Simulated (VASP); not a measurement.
# KCaF3 (R-3m) in VASP: further runs

The runs below take KCaF3 through single point, with PBEsol.

Everything below comes from runs of VASP 6.6.1. Logs are shortened: lines on timing, memory, paths and dates and some standing lists are left out, and cuts for length are marked.

**1. The cell of the first run**

It takes space group R-3m (No. 166, trigonal). The conventional cell has a = 5.964 Å, b = 5.964 Å, c = 8.766 Å, α = 90.00°, β = 90.00°, γ = 120.00°. Within 3.9 Å of K (site symmetry -3m) lie 12 F at 2.98 to 3.39 Å and 6 Ca at 3.74 Å. Within 3.0 Å of Ca (site symmetry -3m) lie 6 F at 2.26 Å. Within 3.0 Å of F (site symmetry 2/m) lie 2 Ca at 2.26 Å and 2 K at 2.98 Å and 4 F at 2.98 Å.

**2. Single point, PBEsol**

INCAR reads:

```
ALGO     = Normal         # electronic algorithm
EDIFF    = 1E-7           # SCF threshold, eV
ENCUT    = 520            # plane-wave cutoff, eV
GGA      = PS             # functional
ISIF     = 2              # what is computed and relaxed
ISMEAR   = 0              # smearing method
LASPH    = T              # aspherical terms in the spheres
LCHARG   = T              # write CHGCAR
LELF     = T              # ELF
LREAL    = F              # projectors in reciprocal space
LVHAR    = T            
LWAVE    = F              # write WAVECAR
NBANDS   = 28             # bands
NELM     = 60             # most SCF steps
PREC     = Accurate       # precision mode
SIGMA    = 0.05           # smearing width, eV
```

KPOINTS reads:

```
k-points
0
Gamma
  6 6 6
```

POSCAR reads:

```
KCaF3
1.0
    4.4986300134      0.2811643758      0.2811643758
    0.2811643758      4.4986300134      0.2811643758
    0.2811643758      0.2811643758      4.4986300134
K Ca F
1 1 3
Direct
    0.5000000000      0.5000000000      0.5000000000
    0.0000000000      0.0000000000      0.0000000000
    0.0000000000      0.5000000000      0.0000000000
    0.0000000000      0.0000000000      0.5000000000
    0.5000000000      0.0000000000      0.0000000000
```

Potentials or basis: VASP PAW PBE potentials, release 64 (K_sv, Ca_sv, F).

The run is started by

```sh
$ cat potpaw_PBE.64/K_sv/POTCAR potpaw_PBE.64/Ca_sv/POTCAR potpaw_PBE.64/F/POTCAR > POTCAR
$ mpirun -np 1 vasp_std > vasp.out
```

OUTCAR:

```text
EDIFF = 1E-7
   ENCUT = 520
   GGA = PS
   ISIF = 2
   ISMEAR = 0
   LASPH = T
   LREAL = F
   NELM = 60
   PREC = Accurate

 ion  position               nearest neighbor table
   1  0.500  0.500  0.500-
   2  0.000  0.000  0.000-   3 2.26   4 2.26   5 2.26   4 2.26   3 2.26   5 2.26
   3  0.000  0.500  0.000-   2 2.26   2 2.26
   4  0.000  0.000  0.500-   2 2.26   2 2.26
   5  0.500  0.000  0.000-   2 2.26   2 2.26

  LATTYP: Found a trigonal (rhomboedric) cell.
 ALAT       =     4.5161685985
 COS(alpha) =     0.1279069767

  Lattice vectors:

 A1 = (   4.4986300134,   0.2811643758,   0.2811643758)
 A2 = (   0.2811643758,   4.4986300134,   0.2811643758)
 A3 = (   0.2811643758,   0.2811643758,   4.4986300134)

Analysis of symmetry for initial positions (statically):
=====================================================================
 Subroutine PRICEL returns:
 Original cell was already a primitive cell.

 Routine SETGRP: Setting up the symmetry group for a
 trigonal (rhombohedral) supercell.

 Subroutine GETGRP returns: Found 12 space group operations
 (whereof 12 operations were pure point group operations)
 out of a pool of 12 trial point group operations.

The static configuration has the point symmetry D_3d.

Analysis of symmetry for dynamics (positions and initial velocities):
=====================================================================
 Subroutine PRICEL returns:
 Original cell was already a primitive cell.

 Routine SETGRP: Setting up the symmetry group for a
 trigonal (rhombohedral) supercell.

 Subroutine GETGRP returns: Found 12 space group operations
 (whereof 12 operations were pure point group operations)
 out of a pool of 12 trial point group operations.

The dynamic configuration has the point symmetry D_3d.

 Subroutine INISYM returns: Found 12 space group operations
 (whereof 12 operations are pure point group operations),
 and found     1 'primitive' translations

----------------------------------------------------------------------------------------

                                     Primitive cell

  volume of cell :      90.0194

  direct lattice vectors                    reciprocal lattice vectors
     4.498630013  0.281164376  0.281164376     0.223936488 -0.013172735 -0.013172735
     0.281164376  4.498630013  0.281164376    -0.013172735  0.223936488 -0.013172735
     0.281164376  0.281164376  4.498630013    -0.013172735 -0.013172735  0.223936488

  length of vectors
     4.516168598  4.516168598  4.516168598     0.224710019  0.224710019  0.224710019

  position of ions in fractional coordinates (direct lattice)
     0.500000000  0.500000000  0.500000000
     0.000000000  0.000000000  0.000000000
     0.000000000  0.500000000  0.000000000
     0.000000000  0.000000000  0.500000000
     0.500000000  0.000000000  0.000000000

  ion indices of the primitive-cell ions
   primitive index   ion index
                 1           1
                 2           2
                 3           3
                 4           4
                 5           5

----------------------------------------------------------------------------------------

 KPOINTS: k-points

Automatic generation of k-mesh.
 Grid dimensions read from file:
 generate k-points for:    6    6    6

 Generating k-lattice:

  Cartesian coordinates                     Fractional coordinates (reciprocal lattice)
     0.037322748 -0.002195456 -0.002195456     0.166666667 -0.000000000 -0.000000000
    -0.002195456  0.037322748 -0.002195456    -0.000000000  0.166666667 -0.000000000
    -0.002195456 -0.002195456  0.037322748    -0.000000000 -0.000000000  0.166666667

  Length of vectors
     0.037451670  0.037451670  0.037451670

  Shift w.r.t. Gamma in fractional coordinates (k-lattice)
     0.000000000  0.000000000  0.000000000

 Subroutine IBZKPT returns following result:
 ===========================================

 Found     32 irreducible k-points:

 Following reciprocal coordinates:
            Coordinates               Weight
  0.000000  0.000000  0.000000      1.000000
  0.166667  0.000000  0.000000      6.000000
  0.333333 -0.000000  0.000000      6.000000
  0.500000  0.000000  0.000000      3.000000
  0.166667  0.166667  0.000000      6.000000
  0.333333  0.166667 -0.000000     12.000000
[... 16 lines left out ...]
  0.500000  0.500000  0.166667      6.000000
 -0.333333  0.500000  0.166667     12.000000
 [... further k-points ...]
   k-points           NKPTS =     32   k-points in BZ     NKDIM =     32   number of bands    NBANDS=     28
   number of dos      NEDOS =    301   number of ions     NIONS =      5
   total plane-waves  NPLWV =  46656
   dimension x,y,z NGX =    36 NGY =   36 NGZ =   36
   dimension x,y,z NGXF=    72 NGYF=   72 NGZF=   72
   ions per type =               1   1   3
   NGX,Y,Z   is equivalent  to a cutoff of  13.25, 13.25, 13.25 a.u.
   NGXF,Y,Z  is equivalent  to a cutoff of  26.50, 26.50, 26.50 a.u.
 SYSTEM =  unknown system
   PREC   = accura    normal or accurate (medium, high low for compatibility)
   ISTART =      0    job   : 0-new  1-cont  2-samecut
   ICHARG =      2    charge: 1-file 2-atom 10-const
   ISPIN  =      1    spin polarized calculation?
   LNONCOLLINEAR =      F non collinear calculations
   LSORBIT =      F    spin-orbit coupling
   LASPH  =      T    aspherical Exc in radial PAW
   ENCUT  =  520.0 eV  38.22 Ry    6.18 a.u.   8.40  8.40  8.40*2*pi/ulx,y,z
   NELM   =     60;   NELMIN=  2; NELMDL= -5     # of ELM steps
   EDIFF  = 0.1E-06   stopping-criterion for ELM
   LREAL  =      F    real-space projection
   EDIFFG = 0.1E-05   stopping-criterion for IOM
   NSW    =      0    number of steps for IOM
   IBRION =     -1    ionic relax: 0-MD 1-quasi-New 2-CG
   NFREE  =      0    steps in history (QN), initial steepest desc. (CG)
   ISIF   =      2    stress and relaxation
   ISYM   =      2    0-nonsym 1-usesym 2-fastsym
   POTIM  = 0.5000    time-step for ionic-motion
   TEBEG  =    0.0;   TEEND  =   0.0 temperature during run
   PSTRESS=    0.0 pullay stress
   NELECT =      40.0000    total number of electrons
   NUPDOWN=      -1.0000    fix difference up-down
   EMIN   =  10.00;   EMAX   =-10.00  energy-range for DOS
   EFERMI =   0.00;   METHOD = LEGACY
   ISMEAR =     0;   SIGMA  =   0.05  broadening in eV -4-tet -1-fermi 0-gaus
   EFERMI_NEDOS =   21; number of points for ismear=-14 and -15
   IALGO  =     38    algorithm
   IMIX   =      4    mixing-type and parameters
     AMIX     =   0.40;   BMIX     =  1.00
     AMIX_MAG =   1.60;   BMIX_MAG =  1.00
  volume/ion in A,a.u.               =      18.00       121.50
  Fermi-wavevector in a.u.,A,eV,Ry     =   1.249250  2.360741 21.233616  1.560627
  Thomas-Fermi vector in A             =   2.383300
   LORBIT       =      0    0 simple, 1 ext, 2 COOP (PROOUT), +10 PAW based schemes
   GGA     = PS    functional components
   LHFCALC =     F    Hartree Fock is set to
   AEXX    =    0.0000 exact exchange contribution
   IVDW    =     0    specifies the selected vdW correction
   LEPSILON=     F    determine dielectric tensor
   LRPA    =     F    only Hartree local field effects (RPA)
 non-spin polarized calculation
 Gauss-broadening in eV      SIGMA  =   0.05
  energy-cutoff  :      520.00
  volume of cell :       90.02
 maximum number of plane-waves:      2438
 NGX is ok and might be reduce to    36
   NGX = 17   NGY = 17   NGZ = 17

 number of electron      39.9999978 magnetization

 Free energy of the ion-electron system (eV)
  ---------------------------------------------------
  ext. energy  EPLUGINS =         0.00000000
  ---------------------------------------------------
  free energy    TOTEN  =       -26.06121933 eV

  energy without entropy =      -26.06121933  energy(sigma->0) =      -26.06121933

 E-fermi :  -2.2367     XC(G=0):  -8.6188

 val. band max:       -2.4841584834   @ k =   0.5000   0.5000   0.5000
 cond. band min:       3.2518291823   @ k =   0.0000   0.0000   0.0000
 fundamental gap:      5.7359876657
 Fermi energy:        -2.2366784370

 k-point     1 :       0.0000    0.0000    0.0000
  band No.  band energies     occupation
      1     -38.1542      2.00000
      2     -29.1965      2.00000
      3     -21.7052      2.00000
      4     -21.5489      2.00000
      5     -21.5489      2.00000
      6     -19.4036      2.00000
[... 20 lines left out ...]
     27       8.2835      0.00000
     28       8.2835      0.00000

 k-point     2 :       0.1667    0.0000    0.0000
  band No.  band energies     occupation
      1     -38.1531      2.00000
      2     -29.1957      2.00000
      3     -21.7720      2.00000
      4     -21.6240      2.00000
      5     -21.5485      2.00000
      6     -19.4024      2.00000
[... 20 lines left out ...]
     27       8.2053      0.00000
     28       8.5213      0.00000

 k-point     3 :       0.3333   -0.0000    0.0000
  band No.  band energies     occupation
      1     -38.1509      2.00000
      2     -29.1941      2.00000
      3     -21.9729      2.00000
      4     -21.6575      2.00000
      5     -21.5480      2.00000
      6     -19.4001      2.00000
[... 20 lines left out ...]
     27       7.9670      0.00000
     28       8.7914      0.00000

 k-point     4 :       0.5000    0.0000    0.0000
  band No.  band energies     occupation
      1     -38.1498      2.00000
      2     -29.1932      2.00000
      3     -22.0678      2.00000
      4     -21.6633      2.00000
      5     -21.5475      2.00000
      6     -19.3990      2.00000
[... 20 lines left out ...]
     27       7.8933      0.00000
     28       8.5862      0.00000

 k-point     5 :       0.1667    0.1667    0.0000
  band No.  band energies     occupation
      1     -38.1520      2.00000
      2     -29.1950      2.00000
      3     -21.8188      2.00000
      4     -21.6790      2.00000
      5     -21.5837      2.00000
      6     -19.3827      2.00000
[... 20 lines left out ...]
     27       8.2572      0.00000
     28       8.6313      0.00000

 k-point     6 :       0.3333    0.1667   -0.0000
  band No.  band energies     occupation
      1     -38.1499      2.00000
      2     -29.1934      2.00000
      3     -21.9868      2.00000
      4     -21.7382      2.00000
      5     -21.5881      2.00000
      6     -19.3787      2.00000
[... 463 lines left out ...]
      5     -21.7250      2.00000
      6     -19.1871      2.00000
[... 20 lines left out ...]
     27       8.4920      0.00000
     28       8.7917      0.00000

 k-point    22 :      -0.1667    0.3333    0.1667
  band No.  band energies     occupation
      1     -38.1488      2.00000
      2     -29.1924      2.00000
      3     -21.9876      2.00000
      4     -21.7536      2.00000
      5     -21.7137      2.00000
      6     -19.2246      2.00000
[... 20 lines left out ...]
     27       8.2287      0.00000
     28       8.6500      0.00000

 k-point    23 :       0.5000    0.5000    0.1667
  band No.  band energies     occupation
      1     -38.1445      2.00000
      2     -29.1898      2.00000
      3     -22.1560      2.00000
      4     -21.9866      2.00000
      5     -21.7273      2.00000
      6     -19.1828      2.00000
[... 20 lines left out ...]
     27       8.4881      0.00000
     28       8.9483      0.00000

 k-point    24 :      -0.3333    0.5000    0.1667
  band No.  band energies     occupation
      1     -38.1455      2.00000
      2     -29.1903      2.00000
      3     -22.1129      2.00000
      4     -21.9315      2.00000
      5     -21.7324      2.00000
      6     -19.1855      2.00000
[... 20 lines left out ...]
     27       8.3644      0.00000
     28       8.9326      0.00000

 [... further k-points ...]

------------------------ aborting loop because EDIFF is reached ----------------------------------------

  FORCE on cell =-STRESS in cart. coord.  units (eV):
  Direction    XX          YY          ZZ          XY          YZ          ZX
  --------------------------------------------------------------------------------------
  -------------------------------------------------------------------------------------
  Total       -1.4401471     -1.4401471     -1.4401471     -1.1063166     -1.1063166     -1.1063166
  in kB      -25.6319438    -25.6319438    -25.6319438    -19.6903801    -19.6903801    -19.6903801
  external PRESSURE =     -25.6319438 kB  Pullay stress =       0.0000000 kB

 VOLUME and BASIS-vectors are now :
 -----------------------------------------------------------------------------
  energy-cutoff  :      520.00
  volume of cell :       90.02
      direct lattice vectors                 reciprocal lattice vectors
     4.498630013  0.281164376  0.281164376     0.223936488 -0.013172735 -0.013172735
     0.281164376  4.498630013  0.281164376    -0.013172735  0.223936488 -0.013172735
     0.281164376  0.281164376  4.498630013    -0.013172735 -0.013172735  0.223936488

 POSITION                                       TOTAL-FORCE (eV/Angst)
 -----------------------------------------------------------------------------------
      2.53048      2.53048      2.53048         0.000000      0.000000      0.000000
      0.00000      0.00000      0.00000        -0.000000     -0.000000      0.000000
      0.14058      2.24932      0.14058         0.000000     -0.000000      0.000000
      0.14058      0.14058      2.24932        -0.000000      0.000000     -0.000000
      2.24932      0.14058      0.14058        -0.000000     -0.000000      0.000000
 -----------------------------------------------------------------------------------
    total drift:                                0.000000      0.000000     -0.000000

  FREE ENERGIE OF THE ION-ELECTRON SYSTEM (eV)
  ---------------------------------------------------
  free  energy   TOTEN  =       -26.0612193348 eV

  energy  without entropy=      -26.0612193348  energy(sigma->0) =      -26.06121933
```

Run time: 62 s. Hardware: 1 thread of AMD EPYC 9R45 (Zen 5), shared host; peak memory 0.22 GiB.

Results:

```yaml
Free_energy: -26.0612 eV
Pressure: -2.6 GPa
Band_gap_on_the_k_mesh: 5.74 eV (least direct gap 5.80 eV)
```

Caveat: the PAW data sets were made with another functional, which shifts forces and pressure a little. A k mesh can miss the band edges.

**3. Single point, PBEsol**

INCAR reads:

```
PREC = Accurate
ENCUT = 520
EDIFF = 1E-6
ISMEAR = 0
SIGMA = 0.05
LREAL = False
LASPH = True
NELM = 100
ALGO = Normal
ISIF = 2
LWAVE = False
LCHARG = True
GGA = PS
LELF = True
LVHAR = True
NBANDS = 28
```

KPOINTS reads:

```
Automatic mesh
0
Gamma
  6 6 6
```

Changes to POSCAR since step 2:

```diff
@@ -2,5 +2,5 @@
 1.0
-    4.4986300134      0.2811643758      0.2811643758
-    0.2811643758      4.4986300134      0.2811643758
-    0.2811643758      0.2811643758      4.4986300134
+    4.6313698459      0.8762051060      0.8762051060
+    0.8762051060      4.6313698459      0.8762051060
+    0.8762051060      0.8762051060      4.6313698459
 K Ca F
```

Potentials or basis: VASP PAW PBE potentials, release 64 (K_sv, Ca_sv, F).

The run is started by

```sh
$ cat potpaw_PBE.64/K_sv/POTCAR potpaw_PBE.64/Ca_sv/POTCAR potpaw_PBE.64/F/POTCAR > POTCAR
$ mpirun -np 1 vasp_std > vasp.out
```

It took 56 s on 1 thread of AMD EPYC 9R45 (Zen 5), shared host; peak memory 0.22 GiB.

The run converged. Its results:

| Property | Result |
| --- | --- |
| Free energy | -24.3366 eV |
| Pressure | -3.1 GPa |
| Band gap on the k mesh | 3.59 eV |

Stress tensor (GPa, compression positive):
```
-3.08 -7.55 -7.55
-7.55 -3.08 -7.55
-7.55 -7.55 -3.08
```

Levels at points of the mesh, in eV from the valence-band top:
```csv
k point,band 17,band 18,band 19,band 20,band 21,band 22,band 23,band 24
"(0.00, 0.00, 0.00)",-1.45,-0.59,0.00,0.00,3.59,5.54,5.54,7.41
"(0.50, 0.00, 0.00)",-1.32,-1.29,-1.16,-0.11,5.50,5.98,6.76,6.82
"(0.50, 0.50, 0.00)",-1.36,-1.24,-1.10,-0.12,5.89,6.50,6.55,7.28
"(0.50, 0.50, 0.50)",-1.76,-0.56,-0.01,-0.01,6.00,6.80,6.80,8.63
```

Caveat: the cell stands under tension; the PAW data sets were made with another functional, which shifts forces and pressure a little. A k mesh can miss the band edges.
